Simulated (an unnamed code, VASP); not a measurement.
# Cross-check of ZrS2 between VASP and the unnamed code

Aim: how closely do two programs agree when they are given the same cell, functional and k mesh? The cell comes out of the VASP series on this material, whose earlier steps may have relaxed, scaled or displaced it; both programs get it as it stands.

Method: plane waves, with VASP 6.6.1 beside it; relaxation of cell and atoms at PBEsol, in the unnamed code.

**1. Starting point**

It takes space group P-3m1 (No. 164, trigonal). The conventional cell has a = 3.627 Å, b = 3.627 Å, c = 5.881 Å, α = 90.00°, β = 90.00°, γ = 120.00°. Nearest to Zr lie 6 S at 2.55 Å. Nearest to S lie 3 Zr at 2.55 Å. Farther neighbours and most contacts between anions are not listed.

**2. The unnamed code: relaxation of cell and atoms, PBEsol**

The unnamed code runs on its default PAW (the set named soft_2) files.

The relaxed volume is the usual yardstick between codes: its relative difference is about their pressure difference at one cell divided by the bulk modulus.

Contents of input.yaml:

```yaml
crystal:
  lattice:
    - [3.6270663436, 0.0, 0.0]
    - [-1.8135331718, 3.1411315947, 0.0]
    - [0.0, 0.0, 5.8809167873]
  atoms:
    - { symbol: Zr, position: [0.0, 0.0, 0.0] }
    - { symbol: S, position: [0.3333333333, 0.6666666667, 0.2473012547] }
    - { symbol: S, position: [0.6666666667, 0.3333333333, 0.7526987453] }
hamiltonian:
  xc: pbesol
  pseudopotentials: { kind: paw }
kpoints:
  mp_grid: { grid: [10, 10, 6] }
scf:
  occupations: { method: gaussian, width: 0.03 }
relax:
  f_tol: 0.01
  max_steps: 60
  cell: { stress_tol: 0.05 }
output:
  forces: true
  stress: true
  write_density: true
  write_potential: true
  elf: true
  volumetric_format: npy
```

Started as:

```
$ dft run input.yaml --threads 4 --pin off --max-ram 9216MiB --backend cpu --events-out ev --progress --plain --runs-dir out
```

Numbers of over 12 decimals in the logs are rounded to 6 here.

Log:

```text
Engine: dft, aarch64-unknown-linux-gnu
Pseudopotentials: kind: paw
Pseudopotential: Zr, paw, valence charge 12, recommended cutoff 420 eV (normal), Zr.paw
Pseudopotential: S, paw, valence charge 6, recommended cutoff 420 eV (normal), S.paw
Functional definition: PBEsol
  exchange = pbesol_x
  correlation = pbesol_c
Crystal: 3 atoms, lattice volume = 67.002 Å³
Basis set: ecut = 420 eV, 1303 PW (Γ), exchange–correlation on 50×50×80 points (8 copies of the dense FFT grid, shifted against one another)
Bands: 16, of which v1, the nominal top of the filled ones, is band 12 counted from 1 (11 counted from 0)
Symmetry: 12 space group operations
Space group: P-3m1 (ITA 164), of the structure as read, at distance tolerance 4.1e-5 Å
k-points: 72 of 600
Non-local potential: Zr, projectors of the file, l = 0: 3, l = 1: 2, l = 2: 2, l = 3: 2
Non-local potential: S, projectors of the file, l = 0: 2, l = 1: 2, l = 2: 2
PAW form: soft (Blöchl's): semilocal exchange-correlation on the pseudo side does not see the compensation charge
PAW frozen core: Zr, regenerated for the run's functional, and the local potential with it (the file was generated under x = pbe(κ = 0.804, μ = 0.219515), c = pbe(β = 0.066725))
PAW frozen core: S, regenerated for the run's functional, and the local potential with it (the file was generated under x = pbe(κ = 0.804, μ = 0.219515), c = pbe(β = 0.066725))
PAW one-centre angular grid: Zr, 590 points (default); XC on 64 Gauss nodes
PAW one-centre angular grid: S, 110 points (default); XC on 64 Gauss nodes
Initial density: superposition of atomic densities (neutral atoms: chi_scale 0, normalization atom), corrected by the library's trained network
Initial wavefunctions: pseudopotential atomic-orbital guess
Functional: x = pbesol(κ = 0.804, μ = 0.123457), c = pbesol(β = 0.046)
SCF iter   1: F=—  HF=-5903.163737 eV  |F-HF|=—  |Δ(HF+E_count)|=         —  Δρ=5.43e-3  dr2=4.26e-2  ethr=1.77e-3  ⟨swp⟩=6.0  Hψ=6412  notcnv=0
preconditioner: auto → Resta (q_TF=auto, 2.299 Å⁻¹)  ε∞=6.4  [insulator: Δε(μ)=0.672 eV  Ē_g=7.802 eV  σ=0.030 eV  W_gap=1.00  n_scr=22 (ndim 8)  ℏωp=18.1 eV  f_vac=0.015  D(μ)=0.00/eV (n_scr^D=0)  ε∞_Penn≈6.4]
SCF iter   2: F=—  HF=-5903.155372 eV  |F-HF|=—  |Δ(HF+E_count)|=   8.37e-3  Δρ=1.73e-3  dr2=1.97e-3  ethr=1.78e-4  ⟨swp⟩=2.0  Hψ=1953  notcnv=0
SCF iter   3: F=—  HF=-5903.155214 eV  |F-HF|=—  |Δ(HF+E_count)|=   1.58e-4  Δρ=8.66e-4  dr2=5.16e-4  ethr=8.23e-6  ⟨swp⟩=2.0  Hψ=1652  notcnv=0
SCF iter   4: F=—  HF=-5903.155231 eV  |F-HF|=—  |Δ(HF+E_count)|=   1.64e-5  Δρ=1.29e-4  dr2=1.11e-5  ethr=2.15e-6  ⟨swp⟩=2.5  Hψ=1903  notcnv=0
SCF iter   5: F=—  HF=-5903.155284 eV  |F-HF|=—  |Δ(HF+E_count)|=   5.31e-5  Δρ=3.00e-5  dr2=8.74e-7  ethr=4.62e-8  ⟨swp⟩=2.2  Hψ=1673  notcnv=0
SCF iter   6: F=-5903.155285 eV  HF=-5903.155285 eV  |F-HF|=4.33e-8  |Δ(HF+E_count)|=   1.27e-6  Δρ=6.99e-6  dr2=6.31e-8  ethr=4.17e-10  ⟨swp⟩=9.0  Hψ=7304  notcnv=0
SCF 1 converged in 6 iterations: F = -5903.155285 eV  dr2 = 6.31e-8
  greatest PAW one-centre occupation: 0.996 electrons in one spin orbital (limit 2), on the Zr atom at site 0 (counted from 0), in its partial waves of l = 0
relax step   1: F+E_penalty+E_count = -5903.15528511 eV  Δ(F+E_penalty+E_count) = +0.000e0 eV  max|allowed force component| = 1.397e-2 eV/Å  Δτ_max = 0.0000 Å  P = -0.046 GPa  Ω = 67.002 Å³  (6 SCF iters, dr2 threshold 1.00e-7 eV, accepted)
[...]
relax step   2: F+E_penalty+E_count = -5903.15525941 eV  Δ(F+E_penalty+E_count) = +2.570e-5 eV  max|allowed force component| = 1.813e-2 eV/Å  Δτ_max = 0.0045 Å  P = +0.053 GPa  Ω = 67.113 Å³  energy of the carried Pulay correction = -1.046e-5 eV  (5 SCF iters, dr2 threshold 1.22e-8 eV, rejected (line search))
[...]
relax step   3: F+E_penalty+E_count = -5903.15530224 eV  Δ(F+E_penalty+E_count) = -1.713e-5 eV  max|allowed force component| = 7.849e-5 eV/Å  Δτ_max = 0.0022 Å  P = +0.004 GPa  Ω = 67.055 Å³  energy of the carried Pulay correction = -5.060e-6 eV  (7 SCF iters, accepted)
[...]
relax step   4: F+E_penalty+E_count = -5903.15530876 eV  Δ(F+E_penalty+E_count) = -6.514e-6 eV  max|allowed force component| = 8.180e-5 eV/Å  Δτ_max = 0.0000 Å  P = +0.004 GPa  Ω = 67.055 Å³  stress off target by 1.02e-2 GPa  SCF on the basis re-selected at this cell (its energy is not comparable with the rows above)  (3 SCF iters)
basis re-selected at this cell: Δ(F+E_penalty+E_count) = -6.514e-6 eV, ΔP = +0.000 GPa vs the last step (what re-selecting the basis moved, of the pressure what is left beyond the Pulay correction that the steps carried, after the strain that the cell walked since its last selection, with what the two solves' SCF thresholds leave and, on support functions, any second-order correction that the steps lacked; it is no m [...]
SCF converged after 3 iterations
Free energy (F): -5903.155309 eV
Harris-Foulkes:  -5903.155309 eV  (|F-HF|=1.73e-11)
Internal energy: -5903.155309 eV  (E = F + TS)
E sigma→0 (E₀):  -5903.155309 eV
Fermi energy:    7.588122 eV
--- Per-component energies (eV) ---
  E_band       = -162.022034
  E_kinetic    = 546.898050
  E_local      = -1299.094340  (includes V_loc(G=0)·N_el)
  E_nonlocal   = 136.708111
  E_hartree    = 455.120972
  E_xc         = -353.607862
  E_vxc        = -366.180927  (∫ρ·V_xc dr)
  E_paw        = -4067.743380  (= ΣΔE_a)
  E_vpaw       = -90.594832  (= ΣTr[D̂ρ^β])
  E_aug_tail   = 0.000025  (compensation charges beyond the density's cutoff)
  E_ewald      = -1321.726504
  E_core_change = 0.289619  (= ΣΔE_core)
  E_smearing   = -0.000000  (= −TS)
  E_closure    = 0.000000  (closes the sum)
  Σ components = -5903.155309   (vs F -5903.155309, Δ=0.00e0)
--- Forces (eV/Å), atoms counted from 1 ---
  atom   1  Zr     0.00000000     0.00000000     0.00000000
  atom   2  S      0.00000000    -0.00000000    -0.00008180
  atom   3  S      0.00000000     0.00000000     0.00008180
  max |Σ_I F_I| component: 2.71e-20 eV/Å
--- Stress (GPa, compression-positive) ---
        0.000613      -0.000000       0.000000
        0.000000       0.000613       0.000000
        0.000000       0.000000       0.010250
  P = ⅓ Tr σ = 0.0038 GPa (0.038 kbar)
--- Band table (eV; the first three rows and the last of 72) ---
  k-point 0: bands = [... 8 lower, 4.3642, 7.1257, 7.1257, 7.1815, 8.7217, 8.7217, 9.4414, 12.1296]
  k-point 1: bands = [... 8 lower, 4.3740, 6.7180, 7.0891, 7.0891, 8.7125, 8.7125, 9.6183, 12.2261]
  k-point 2: bands = [... 8 lower, 4.3942, 5.8283, 7.0173, 7.0173, 8.6935, 8.6935, 9.8152, 12.4293]
  k-point 71: bands = [... 8 lower, 4.2594, 4.9469, 5.3562, 5.4758, 9.4264, 9.8359, 10.3541, 12.4782]
--- Relaxed structure (3 steps of the walk, 2 accepted, 1 SCFs on fresh bases) ---
  F+E_penalty+E_count = -5903.15530876 eV   max|allowed force component| = 8.180e-5 eV/Å   (the final SCF, on the basis selected at the relaxed cell)
  cell:  # Å, volume = 67.0554 Å³
    - [3.627558, 0.0, 0.0]
    - [-1.813779, 3.141557, 0]
    - [0.0, 0, 5.884026]
  atoms:
    - { symbol: Zr, position: [0, 0, 0] }
    - { symbol: S, position: [0.333333, 0.666667, 0.246932] }
    - { symbol: S, position: [0.666667, 0.333333, 0.753068] }
```

The job ended after 4.2 s (4 threads of Arm Neoverse V2, shared host; peak memory 0.42 GiB; 15 s of CPU time).

**3. VASP: relaxation of cell and atoms, PBEsol**

The same cell, functional, mesh and smearing now go to VASP, with its own data sets and cutoff.

Lines of VASP's logs that name or quote its potential files are left out.

Contents of INCAR:

```
SYSTEM = ZrS2
PREC = Accurate
ENCUT = 450
EDIFF = 1E-07
NELM = 100
ISMEAR = 0
SIGMA = 0.03
LREAL = .FALSE.
ALGO = Normal
GGA = PS
NBANDS = 18
LORBIT = 11
LWAVE = .FALSE.
LCHARG = .FALSE.
KPAR = 2
IBRION = 2
NSW = 50
ISIF = 3
EDIFFG = -0.002
```

Contents of POSCAR:

```
ZrS2
1.0
    3.6270663436      0.0000000000      0.0000000000
   -1.8135331718      3.1411315947      0.0000000000
    0.0000000000      0.0000000000      5.8809167873
Zr S
1 2
Direct
    0.0000000000      0.0000000000      0.0000000000
    0.3333333333      0.6666666667      0.2473012547
    0.6666666667      0.3333333333      0.7526987453
```

Contents of KPOINTS:

```
Automatic mesh
0
Gamma
10 10 6
0 0 0
```

The projector-augmented-wave data sets are Zr_sv and S (PBE family, release 64).

Started as:

```
$ mpirun -np 2 vasp_std
```

Log:

```text
[banner, memory and clock lines left out]
running    2 mpi-ranks, on    1 nodes
 distrk:  each k-point on    1 cores,    2 groups
 distr:  one band on    1 cores,    1 groups

 POSCAR found type information on POSCAR ZrS
 POSCAR found :  2 types and       3 ions
|                                                                             |
|               ----> ADVICE to this user running VASP <----                  |
|                                                                             |
|     You enforced a specific xc type in the INCAR file but a different       |
|     [... a line on the potential file left out ...]
|     I HOPE YOU KNOW WHAT YOU ARE DOING!                                     |
|                                                                             |

 LDA part: xc-table for (Slater+PW92), standard interpolation
 POSCAR, INCAR and KPOINTS ok, starting setup
 FFT: planning ... GRIDC
 FFT: planning ... GRID_SOFT
 FFT: planning ... GRID
 WAVECAR not read
 entering main loop
       N       E                     dE             d eps       ncg     rms          rms(c)
DAV:   1     0.154639888247E+03    0.15464E+03   -0.11079E+04  2592   0.110E+03
DAV:   2    -0.155996981848E+02   -0.17024E+03   -0.16708E+03  3338   0.276E+02
DAV:   3    -0.243232618912E+02   -0.87236E+01   -0.86883E+01  4360   0.575E+01
DAV:   4    -0.244933139790E+02   -0.17005E+00   -0.16991E+00  3652   0.708E+00
DAV:   5    -0.244973695040E+02   -0.40555E-02   -0.40548E-02  3988   0.955E-01    0.171E+01
DAV:   6    -0.226386627300E+02    0.18587E+01   -0.59089E+00  2958   0.140E+01    0.800E+00
DAV:   7    -0.225589054926E+02    0.79757E-01   -0.58359E-01  3870   0.422E+00    0.357E+00
DAV:   8    -0.225575506651E+02    0.13548E-02   -0.75054E-02  3350   0.169E+00    0.715E-01
DAV:   9    -0.225568438482E+02    0.70682E-03   -0.89130E-03  3146   0.639E-01    0.440E-01
DAV:  10    -0.225570291711E+02   -0.18532E-03   -0.21584E-03  3370   0.339E-01    0.268E-01
DAV:  11    -0.225569481606E+02    0.81010E-04   -0.23868E-04  3196   0.112E-01    0.517E-02
DAV:  12    -0.225569643284E+02   -0.16168E-04   -0.71687E-05  3082   0.495E-02    0.313E-02
DAV:  13    -0.225569610515E+02    0.32770E-05   -0.91091E-06  3298   0.164E-02    0.970E-03
DAV:  14    -0.225569610639E+02   -0.12469E-07   -0.87239E-07  3568   0.477E-03
   1 F= -.22556961E+02 E0= -.22556961E+02  d E =-.225570E+02
 curvature:   0.00 expect dE= 0.000E+00 dE for cont linesearch  0.000E+00
 trial: gam= 0.00000 g(F)=  0.299E-06 g(S)=  0.199E-05 ort = 0.000E+00 (trialstep = 0.100E+01)
 search vector abs. value=  0.229E-05
 bond charge predicted
       N       E                     dE             d eps       ncg     rms          rms(c)
DAV:   1    -0.225569711389E+02   -0.10087E-04   -0.38015E-04  2872   0.162E-01    0.359E-02
DAV:   2    -0.225569635594E+02    0.75795E-05   -0.23753E-05  3018   0.415E-02    0.120E-02
DAV:   3    -0.225569614363E+02    0.21231E-05   -0.89637E-06  3578   0.202E-02    0.462E-03
DAV:   4    -0.225569612941E+02    0.14223E-06   -0.55182E-07  3546   0.423E-03    0.233E-03
DAV:   5    -0.225569609877E+02    0.30643E-06   -0.39798E-07  3034   0.303E-03    0.120E-03
DAV:   6    -0.225569609047E+02    0.82949E-07   -0.23568E-08  1562   0.926E-04
   2 F= -.22556961E+02 E0= -.22556961E+02  d E =0.159204E-06
 trial-energy change:    0.000000  1 .order    0.000000   -0.000002    0.000003
 step:   0.4743(harm=  0.4743)  dis= 0.00004  next Energy=   -22.556962 (dE=-0.543E-06)
 bond charge predicted
       N       E                     dE             d eps       ncg     rms          rms(c)
DAV:   1    -0.225569643149E+02   -0.33272E-05   -0.10458E-04  2822   0.845E-02    0.193E-02
DAV:   2    -0.225569617486E+02    0.25663E-05   -0.65700E-06  3016   0.217E-02    0.652E-03
DAV:   3    -0.225569610423E+02    0.70627E-06   -0.25418E-06  3566   0.107E-02    0.235E-03
DAV:   4    -0.225569612482E+02   -0.20590E-06   -0.13415E-07  2218   0.224E-03    0.113E-03
DAV:   5    -0.225569614860E+02   -0.23772E-06   -0.11303E-07  1842   0.174E-03    0.550E-04
DAV:   6    -0.225569615484E+02   -0.62468E-07   -0.25653E-08  1384   0.930E-04
   3 F= -.22556962E+02 E0= -.22556962E+02  d E =-.484509E-06
 curvature:  -0.24 expect dE=-0.823E-07 dE for cont linesearch -0.255E-08
 trial: gam= 0.22018 g(F)=  0.138E-08 g(S)=  0.346E-06 ort =-0.157E-06 (trialstep = 0.895E+00)
 search vector abs. value=  0.389E-06
 reached required accuracy - stopping structural energy minimisation
```

From OUTCAR (step 3):

```text
ion  position               nearest neighbor table
   1  0.000  0.000  0.000-   2 2.55   3 2.55   2 2.55   3 2.55   3 2.55   2 2.55
   2  0.333  0.667  0.247-   1 2.55   1 2.55   1 2.55
   3  0.667  0.333  0.753-   1 2.55   1 2.55   1 2.55

  LATTYP: Found a hexagonal cell.
 ALAT       =     3.6270663436
 C/A-ratio  =     1.6213976338

 Subroutine GETGRP returns: Found 12 space group operations
 (whereof 12 operations were pure point group operations)

The static configuration has the point symmetry D_3d.

 Found     72 irreducible k-points:

   k-points           NKPTS =     72   k-points in BZ     NKDIM =     72   number of bands    NBANDS=     18

   dimension x,y,z NGX =    28 NGY =   28 NGZ =   42
   dimension x,y,z NGXF=    56 NGYF=   56 NGZF=   84

   ENCUT  =  450.0 eV  33.07 Ry    5.75 a.u.   6.27  6.27 10.17*2*pi/ulx,y,z

   NELECT =      24.0000    total number of electrons

 k-points in reciprocal lattice and weights: Automatic mesh
   0.00000000  0.00000000  0.00000000       0.002
   0.10000000  0.00000000  0.00000000       0.010
   0.20000000  0.00000000  0.00000000       0.010
   0.30000000  0.00000000  0.00000000       0.010
   0.40000000  0.00000000  0.00000000       0.010
   0.50000000  0.00000000  0.00000000       0.005
   0.10000000  0.10000000  0.00000000       0.010
   0.20000000  0.10000000  0.00000000       0.020
   0.30000000  0.10000000  0.00000000       0.020
[...]
0.40000000  0.20000000  0.50000000       0.010
   0.30000000  0.30000000  0.50000000       0.010

 average (electrostatic) potential at core
       1 -78.7990       2 -85.7796       3 -85.7796

 E-fermi :   5.0024

 k-point     1 :       0.0000    0.0000    0.0000
  band No.  band energies     occupation
    ...
      8       1.9241      2.00000
      9       1.9241      2.00000
     10       4.6795      2.00000
     11       4.6795      2.00000
     12       4.7348      2.00000
     13       6.2772      0.00000
     14       6.2772      0.00000
     15       6.9853      0.00000
     16       9.6862      0.00000
     17       9.6862      0.00000
    ...

 k-point     2 :       0.1000    0.0000    0.0000
  band No.  band energies     occupation
    ...
      8       1.8047      2.00000
      9       1.9894      2.00000
     10       3.9793      2.00000
     11       4.3723      2.00000
     12       4.7560      2.00000
     13       6.3569      0.00000
     14       6.6293      0.00000
     15       7.1069      0.00000
     16       9.3663      0.00000
     17       9.6634      0.00000
    ...

 k-point     3 :       0.2000    0.0000    0.0000
  band No.  band energies     occupation
    ...
      8       1.6150      2.00000
      9       2.1384      2.00000
     10       2.7311      2.00000
     11       3.8940      2.00000
     12       4.5311      2.00000
     13       6.2064      0.00000
     14       7.2041      0.00000
     15       7.4668      0.00000
     16       9.4573      0.00000
     17       9.7450      0.00000
    ...

  Total        0.0000576      0.0000576     -0.0046364      0.0000000      0.0000000     -0.0000000
  in kB        0.0013762      0.0013762     -0.1108524      0.0000000      0.0000000     -0.0000000
  external PRESSURE =      -0.0360333 kB  Pullay stress =       0.0000000 kB

  energy-cutoff  :      450.00
  volume of cell :       67.01
      direct lattice vectors                 reciprocal lattice vectors
     3.627280319  0.000000000 -0.000000000     0.275688646  0.159168914  0.000000000
    -1.813640160  3.141316903  0.000000000     0.000000000  0.318337828  0.000000000
    -0.000000000  0.000000000  5.881007628     0.000000000  0.000000000  0.170038888

 POSITION                                       TOTAL-FORCE (eV/Angst)
 -----------------------------------------------------------------------------------
     -0.00000      0.00000      5.88101         0.000000      0.000000      0.000000
     -0.00000      2.09421      1.45442         0.000000      0.000000     -0.000120
      1.81364      1.04711      4.42659        -0.000000     -0.000000      0.000120
 -----------------------------------------------------------------------------------
    total drift:                               -0.000000      0.000000      0.000000

  FREE ENERGIE OF THE ION-ELECTRON SYSTEM (eV)
  ---------------------------------------------------
  free  energy   TOTEN  =       -22.5569615484 eV

  energy  without entropy=      -22.5569615484  energy(sigma->0) =      -22.55696155

 reached required accuracy - stopping structural energy minimisation

 total charge
# of ion       s       p       d       tot
------------------------------------------
    1        2.177   6.024   1.478   9.680
    2        1.340   2.393   0.000   3.733
    3        1.340   2.393   0.000   3.733
--------------------------------------------------
tot          4.858  10.810   1.478  17.146

[... 3 further parts left out ...]
```

**4. Side by side**

Known differences besides the PAW data sets themselves: both relaxations stop at a tolerance, which leaves soft axes loose, and VASP keeps its plane-wave basis; the cutoff is 420 eV in the unnamed code and 450 eV in VASP; the unnamed code makes its cores anew for this functional, VASP keeps those of its PBE data sets; VASP leaves aspherical gradient terms in its spheres out (LASPH is not set), the unnamed code keeps them; the unnamed code adds a Pulay correction to the stress that steers its cell, VASP none. Total energies have different zeros and are not compared.

Both answers:

| quantity | unnamed code | VASP | difference |
| --- | --- | --- | --- |
| volume (Å³) | 67.06 | 67.01 | +0.07 % |
| edge a after relaxation, in the typed setting (Å) | 3.628 | 3.627 | +0.01 % |
| edge c after relaxation, in the typed setting (Å) | 5.884 | 5.881 | +0.05 % |

The walks stopped with 0.00 GPa left in the unnamed code and 0.00 GPa in VASP; each walk ends within a tolerance, so the volume difference is uncertain by about these residues over the bulk modulus, most in soft cells.

**5. Results**

* difference in volume (relaxation of cell and atoms, PBEsol): 0.067 %

**Reading.** The difference in volume is 0.067 % (relaxation of cell and atoms, PBEsol), within the 1.2 % picked in this series as the mark of a large difference, as far as the stopping tolerances let one tell. How closely two codes agree says nothing of how well the functional describes the real material.

[Lines on the potential files, build, host, timing and source positions are cut from VASP's logs without a mark.]

[Logs are printed without paths, hosts, clocks, repeated set-up lines and the standing remarks that a program may print on its own settings, such as how far it seeks lower states.]

[Hosts, paths, dates, database ids (printed as entryN), source tags and the programs' standing remarks are cut or masked in the printed files.]
